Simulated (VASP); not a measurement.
A run of VASP 6.6.1 is set up as follows.

INCAR

```
SYSTEM = CoPd
PREC = Accurate ; ENCUT = 600
EDIFF = 1E-7 ; ISMEAR = 1
SIGMA = 0.1 ; LREAL = .False.
LASPH = .True. ; NELM = 150
ALGO = Normal ; ISIF = 3
LWAVE = .False. ; LCHARG = .False.
ISPIN = 2 ; MAGMOM = 0 2
LORBIT = 11 ; LMAXMIX = 4
METAGGA = R2SCAN ; LMIXTAU = .True.
IBRION = 2 ; NSW = 40
EDIFFG = -0.01
```

KPOINTS

```
Automatic mesh
0
Gamma
  8 8 8
  0 0 0
```

File POSCAR:

```
CoPd
1.0
    1.3459330638      0.7770748167      4.2939193827
   -1.3459330638      0.7770748167      4.2939193827
    0.0000000000     -1.5541496334      4.2939193827
Pd Co
1 1
Direct
    0.5000000000      0.5000000000      0.5000000000
    0.0000000000      0.0000000000      0.0000000000
```

Potentials or basis: VASP PAW PBE potentials, release 64 (Pd, Co).

Launch:

```bash
$ cat potpaw_PBE.64/Pd/POTCAR potpaw_PBE.64/Co/POTCAR > POTCAR
$ mpirun -np 1 vasp_std > vasp.out
```

(1) Estimate the relaxed volume.

(2) What does it give for the site moments?

## Answers

(1) 13.12 Å³/atom.

(2) Pd +0.30; Co +2.13 μB.

Caveat: the PAW data sets were made with another functional, which shifts forces and pressure a little.

Run time: the r2SCAN cell relaxation behind this (2 atoms in its input) took 25 min of wall time on one MPI rank of Intel Xeon Platinum 8375C (Ice Lake). The host was shared, so the time is rough.
